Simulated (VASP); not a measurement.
# ZrNi (Cmcm) in VASP: single point with PBEsol

Aim: the single point of ZrNi with PBEsol.

Program: VASP 6.6.1. These are calculated values, not measurements. Logs are shortened: lines on timing, memory, paths and dates and some standing lists are left out, and cuts for length are marked.

## 1. The cell of the first run

The structure is orthorhombic, space group Cmcm (No. 63). The conventional cell has a = 3.567 Å, b = 10.845 Å, c = 4.476 Å, α = 90.00°, β = 90.00°, γ = 90.00°. Within 3.9 Å of Zr (site symmetry m2m) lie 7 Ni at 2.93 to 3.03 Å and 8 Zr at 3.57 to 3.76 Å. Ni (site symmetry m2m) has 4 Ni at 2.85 to 3.57 Å and 7 Zr at 2.93 to 3.03 Å within 3.8 Å.

## 2. Single point, PBEsol

Input file INCAR:

```
SYSTEM = ZrNi
PREC     = Accurate       ! precision mode
ENCUT    = 520            ! plane-wave cutoff, eV
EDIFF    = 1E-6           ! SCF threshold, eV
ISMEAR   = 0              ! smearing method
SIGMA    = 0.1            ! smearing width, eV
LREAL    = .FALSE.        ! projectors in reciprocal space
LASPH    = .TRUE.         ! aspherical terms in the spheres
NELM     = 60             ! most SCF steps
ALGO     = Fast           ! electronic algorithm
ISIF     = 2              ! what is computed and relaxed
LWAVE    = .FALSE.        ! write WAVECAR
LCHARG   = .TRUE.         ! write CHGCAR
GGA      = PS             ! functional
LELF     = .TRUE.         ! ELF
LVHAR    = .TRUE.       
NBANDS   = 30             ! bands
```

Input file KPOINTS:

```
Automatic mesh
0
G
  14 14 10
  0 0 0
```

Input file POSCAR:

```
ZrNi
1.0
    1.7833359709     -5.4225855395      0.0000000000
    1.7833359709      5.4225855395      0.0000000000
    0.0000000000      0.0000000000      4.4758022134
Zr Ni
2 2
Direct
    0.6391000000      0.3609000000      0.2500000000
    0.3609000000      0.6391000000      0.7500000000
    0.9183000000      0.0817000000      0.2500000000
    0.0817000000      0.9183000000      0.7500000000
```

Potentials or basis: VASP PAW PBE potentials, release 64 (Zr_sv, Ni).

Launch:

```
$ cat potpaw_PBE.64/Zr_sv/POTCAR potpaw_PBE.64/Ni/POTCAR > POTCAR
$ mpirun -np 1 vasp_std > vasp.out
```

OUTCAR:

```text
SYSTEM = ZrNi
   PREC = Accurate
   ENCUT = 520
   EDIFF = 1E-6
   ISMEAR = 0
   LREAL = .FALSE.
   LASPH = .TRUE.
   NELM = 60
   ISIF = 2
   GGA = PS

 ion  position               nearest neighbor table
   1  0.639  0.361  0.250-   4 2.93   4 2.93   4 2.93   4 2.93   3 2.99   3 2.99   3 3.03   2 3.74
                             2 3.74   2 3.74   2 3.74   2 3.76   2 3.76
   2  0.361  0.639  0.750-   3 2.93   3 2.93   3 2.93   3 2.93   4 2.99   4 2.99   4 3.03   1 3.74
                             1 3.74   1 3.74   1 3.74   1 3.76   1 3.76
   3  0.918  0.082  0.250-   4 2.85   4 2.85   2 2.93   2 2.93   2 2.93   2 2.93   1 2.99   1 2.99
                             1 3.03
   4  0.082  0.918  0.750-   3 2.85   3 2.85   1 2.93   1 2.93   1 2.93   1 2.93   2 2.99   2 2.99
                             2 3.03

  LATTYP: Found a base centered orthorhombic cell.
 ALAT       =     3.5666719418
 B/A-ratio  =     3.0406976745
 C/A-ratio  =     1.2548959608

  Lattice vectors:

 A1 = (   1.7833359709,  -5.4225855395,   0.0000000000)
 A2 = (   1.7833359709,   5.4225855395,   0.0000000000)
 A3 = (   0.0000000000,   0.0000000000,   4.4758022134)

Analysis of symmetry for initial positions (statically):
=====================================================================
 Subroutine PRICEL returns:
 Original cell was already a primitive cell.

 Routine SETGRP: Setting up the symmetry group for a
 base centered orthorhombic supercell.

 Subroutine GETGRP returns: Found  8 space group operations
 (whereof  4 operations were pure point group operations)
 out of a pool of  8 trial point group operations.

The static configuration has the point symmetry C_2h.
 The point group associated with its full space group is D_2h.

Analysis of symmetry for dynamics (positions and initial velocities):
=====================================================================
 Subroutine PRICEL returns:
 Original cell was already a primitive cell.

 Routine SETGRP: Setting up the symmetry group for a
 base centered orthorhombic supercell.

 Subroutine GETGRP returns: Found  8 space group operations
 (whereof  4 operations were pure point group operations)
 out of a pool of  8 trial point group operations.

The dynamic configuration has the point symmetry C_2h.
 The point group associated with its full space group is D_2h.

 Subroutine INISYM returns: Found  8 space group operations
 (whereof  4 operations are pure point group operations),
 and found     1 'primitive' translations

----------------------------------------------------------------------------------------

                                     Primitive cell

  volume of cell :      86.5646

  direct lattice vectors                    reciprocal lattice vectors
     1.783335971 -5.422585539  0.000000000     0.280373417 -0.092206936  0.000000000
     1.783335971  5.422585539  0.000000000     0.280373417  0.092206936  0.000000000
     0.000000000  0.000000000  4.475802213     0.000000000  0.000000000  0.223423635

  length of vectors
     5.708302823  5.708302823  4.475802213     0.295146357  0.295146357  0.223423635

  position of ions in fractional coordinates (direct lattice)
     0.639100000  0.360900000  0.250000000
     0.360900000  0.639100000  0.750000000
     0.918300000  0.081700000  0.250000000
     0.081700000  0.918300000  0.750000000

  ion indices of the primitive-cell ions
   primitive index   ion index
                 1           1
                 2           2
                 3           3
                 4           4

----------------------------------------------------------------------------------------

 KPOINTS: Automatic mesh

Automatic generation of k-mesh.
 Grid dimensions read from file:
 generate k-points for:   14   14   10

 Generating k-lattice:

  Cartesian coordinates                     Fractional coordinates (reciprocal lattice)
     0.020026673 -0.006586210  0.000000000     0.071428571  0.000000000  0.000000000
     0.020026673  0.006586210  0.000000000     0.000000000  0.071428571  0.000000000
     0.000000000  0.000000000  0.022342363     0.000000000  0.000000000  0.100000000

  Length of vectors
     0.021081883  0.021081883  0.022342363

  Shift w.r.t. Gamma in fractional coordinates (k-lattice)
     0.000000000  0.000000000  0.000000000

 Subroutine IBZKPT returns following result:
 ===========================================

 Found    342 irreducible k-points:

 Following reciprocal coordinates:
            Coordinates               Weight
  0.000000  0.000000  0.000000      1.000000
  0.071429  0.000000  0.000000      4.000000
  0.142857 -0.000000  0.000000      4.000000
  0.214286 -0.000000  0.000000      4.000000
  0.285714 -0.000000  0.000000      4.000000
  0.357143 -0.000000  0.000000      4.000000
[... 16 lines left out ...]
  0.214286  0.142857  0.000000      4.000000
  0.285714  0.142857  0.000000      4.000000
 [... further k-points ...]
   k-points           NKPTS =    342   k-points in BZ     NKDIM =    342   number of bands    NBANDS=     30
   number of dos      NEDOS =    301   number of ions     NIONS =      4
   total plane-waves  NPLWV =  63504
   dimension x,y,z NGX =    42 NGY =   42 NGZ =   36
   dimension x,y,z NGXF=    84 NGYF=   84 NGZF=   72
   ions per type =               2   2
   NGX,Y,Z   is equivalent  to a cutoff of  12.23, 12.23, 13.37 a.u.
   NGXF,Y,Z  is equivalent  to a cutoff of  24.46, 24.46, 26.74 a.u.
 SYSTEM =  ZrNi
   PREC   = accura    normal or accurate (medium, high low for compatibility)
   ISTART =      0    job   : 0-new  1-cont  2-samecut
   ICHARG =      2    charge: 1-file 2-atom 10-const
   ISPIN  =      1    spin polarized calculation?
   LNONCOLLINEAR =      F non collinear calculations
   LSORBIT =      F    spin-orbit coupling
   LASPH  =      T    aspherical Exc in radial PAW
   ENCUT  =  520.0 eV  38.22 Ry    6.18 a.u.  10.61 10.61  8.32*2*pi/ulx,y,z
   NELM   =     60;   NELMIN=  2; NELMDL= -5     # of ELM steps
   EDIFF  = 0.1E-05   stopping-criterion for ELM
   LREAL  =      F    real-space projection
   EDIFFG = 0.1E-04   stopping-criterion for IOM
   NSW    =      0    number of steps for IOM
   IBRION =     -1    ionic relax: 0-MD 1-quasi-New 2-CG
   NFREE  =      0    steps in history (QN), initial steepest desc. (CG)
   ISIF   =      2    stress and relaxation
   ISYM   =      2    0-nonsym 1-usesym 2-fastsym
   POTIM  = 0.5000    time-step for ionic-motion
   TEBEG  =    0.0;   TEEND  =   0.0 temperature during run
   PSTRESS=    0.0 pullay stress
   NELECT =      44.0000    total number of electrons
   NUPDOWN=      -1.0000    fix difference up-down
   EMIN   =  10.00;   EMAX   =-10.00  energy-range for DOS
   EFERMI =   0.00;   METHOD = LEGACY
   ISMEAR =     0;   SIGMA  =   0.10  broadening in eV -4-tet -1-fermi 0-gaus
   EFERMI_NEDOS =   21; number of points for ismear=-14 and -15
   IALGO  =     68    algorithm
   IMIX   =      4    mixing-type and parameters
     AMIX     =   0.40;   BMIX     =  1.00
     AMIX_MAG =   1.60;   BMIX_MAG =  1.00
  volume/ion in A,a.u.               =      21.64       146.04
  Fermi-wavevector in a.u.,A,eV,Ry     =   1.306508  2.468943 23.224661  1.706964
  Thomas-Fermi vector in A             =   2.437306
   LORBIT       =      0    0 simple, 1 ext, 2 COOP (PROOUT), +10 PAW based schemes
   GGA     = PS    functional components
   LHFCALC =     F    Hartree Fock is set to
   AEXX    =    0.0000 exact exchange contribution
   IVDW    =     0    specifies the selected vdW correction
   LEPSILON=     F    determine dielectric tensor
   LRPA    =     F    only Hartree local field effects (RPA)
 non-spin polarized calculation
 RMM-DIIS sequential band-by-band and
 Gauss-broadening in eV      SIGMA  =   0.10
  energy-cutoff  :      520.00
  volume of cell :       86.56
 maximum number of plane-waves:      2371
   NGX = 21   NGY = 21   NGZ = 17

 number of electron      43.9999989 magnetization

 Free energy of the ion-electron system (eV)
  ---------------------------------------------------
  ext. energy  EPLUGINS =         0.00000000
  ---------------------------------------------------
  free energy    TOTEN  =       -30.18389519 eV

  energy without entropy =      -30.16644933  energy(sigma->0) =      -30.17517226

 E-fermi :   6.4174     XC(G=0): -10.7691

 val. band max:        6.4118790581   @ k =   0.3571   0.2143   0.2000
 cond. band min:       6.4179953713   @ k =  -0.2857   0.0714   0.2000
 fundamental gap:      0.0061163132
 Fermi energy:         6.4174466416

 k-point     1 :       0.0000    0.0000    0.0000
  band No.  band energies     occupation
      1     -43.0659      2.00000
      2     -43.0482      2.00000
      3     -21.0730      2.00000
      4     -21.0671      2.00000
      5     -20.9812      2.00000
      6     -20.9482      2.00000
[... 22 lines left out ...]
     29       9.0499      0.00000
     30       9.3195      0.00000

 k-point     2 :       0.0714    0.0000    0.0000
  band No.  band energies     occupation
      1     -43.0651      2.00000
      2     -43.0479      2.00000
      3     -21.0712      2.00000
      4     -21.0652      2.00000
      5     -20.9814      2.00000
      6     -20.9587      2.00000
[... 22 lines left out ...]
     29       9.0359      0.00000
     30       9.4235      0.00000

 k-point     3 :       0.1429   -0.0000    0.0000
  band No.  band energies     occupation
      1     -43.0629      2.00000
      2     -43.0469      2.00000
      3     -21.0659      2.00000
      4     -21.0603      2.00000
      5     -20.9845      2.00000
      6     -20.9822      2.00000
[... 22 lines left out ...]
     29       9.0051      0.00000
     30       9.5267      0.00000

 k-point     4 :       0.2143   -0.0000    0.0000
  band No.  band energies     occupation
      1     -43.0597      2.00000
      2     -43.0455      2.00000
      3     -21.0580      2.00000
      4     -21.0554      2.00000
      5     -21.0195      2.00000
      6     -20.9888      2.00000
[... 22 lines left out ...]
     29       9.0604      0.00000
     30       9.5308      0.00000

 k-point     5 :       0.2857   -0.0000    0.0000
  band No.  band energies     occupation
      1     -43.0559      2.00000
      2     -43.0441      2.00000
      3     -21.0620      2.00000
      4     -21.0577      2.00000
      5     -21.0482      2.00000
      6     -21.0105      2.00000
[... 22 lines left out ...]
     29       9.2674      0.00000
     30       9.4358      0.00000
[... 526 lines left out ...]
     29       8.9731      0.00000
     30       9.4661      0.00000

 k-point    22 :       0.1429    0.1429    0.0000
  band No.  band energies     occupation
      1     -43.0565      2.00000
      2     -43.0435      2.00000
      3     -21.0659      2.00000
      4     -21.0539      2.00000
      5     -21.0515      2.00000
      6     -21.0151      2.00000
[... 22 lines left out ...]
     29       9.5808      0.00000
     30       9.5853      0.00000

 k-point    23 :       0.2143    0.1429    0.0000
  band No.  band energies     occupation
      1     -43.0530      2.00000
      2     -43.0424      2.00000
      3     -21.0920      2.00000
      4     -21.0857      2.00000
      5     -21.0423      2.00000
      6     -21.0162      2.00000
[... 22 lines left out ...]
     29       9.4561      0.00000
     30       9.9100      0.00000

 k-point    24 :       0.2857    0.1429    0.0000
  band No.  band energies     occupation
      1     -43.0501      2.00000
      2     -43.0421      2.00000
      3     -21.1162      2.00000
      4     -21.1066      2.00000
      5     -21.0332      2.00000
      6     -21.0086      2.00000
[... 22 lines left out ...]
     29       9.2600      0.00000
     30      10.1802      0.00000

 [... further k-points ...]
[... 5 lines left out ...]
  --------------------------------------------------------------------------------------
  -------------------------------------------------------------------------------------
  Total      -12.4811767    -13.2455201    -13.7912916      0.0000000      0.0000000      0.0000000
  in kB     -231.0072713   -245.1540851   -255.2554719      0.0000000      0.0000000      0.0000000
  external PRESSURE =    -243.8056094 kB  Pullay stress =       0.0000000 kB

 VOLUME and BASIS-vectors are now :
 -----------------------------------------------------------------------------
  energy-cutoff  :      520.00
  volume of cell :       86.56
      direct lattice vectors                 reciprocal lattice vectors
     1.783335971 -5.422585539  0.000000000     0.280373417 -0.092206936  0.000000000
     1.783335971  5.422585539  0.000000000     0.280373417  0.092206936  0.000000000
     0.000000000  0.000000000  4.475802213     0.000000000  0.000000000  0.223423635

 POSITION                                       TOTAL-FORCE (eV/Angst)
 -----------------------------------------------------------------------------------
      1.78334     -1.50856      1.11895         0.000000      0.560107      0.000000
      1.78334      1.50856      3.35685         0.000000     -0.560107     -0.000000
      1.78334     -4.53654      1.11895         0.000000     -0.165616      0.000000
      1.78334      4.53654      3.35685         0.000000      0.165616     -0.000000
 -----------------------------------------------------------------------------------
    total drift:                               -0.000000     -0.000000      0.000000

  FREE ENERGIE OF THE ION-ELECTRON SYSTEM (eV)
  ---------------------------------------------------
  free  energy   TOTEN  =       -30.1838951933 eV

  energy  without entropy=      -30.1664493313  energy(sigma->0) =      -30.17517226
```

Wall time 28 min (1 thread of AMD EPYC 9R45 (Zen 5), shared host); peak memory 0.81 GiB.

What came out:

```yaml
Free_energy: -30.1839 eV
Pressure: -24.4 GPa
Largest_force: 0.560 eV/Å
Band_gap_on_the_k_mesh: zero (bands 22 and 23 overlap by 0.66 eV)
```

Forces on the atoms (eV/Å):
```
Zr   0.000  0.560  0.000
Zr   0.000 -0.560  0.000
Ni   0.000 -0.166  0.000
Ni   0.000  0.166  0.000
```

Caveat: the cell stands under tension; the PAW data sets were made with another functional, which shifts forces and pressure a little. Spin polarisation is off, so any magnetic state and its effect on volume and gap are missing.
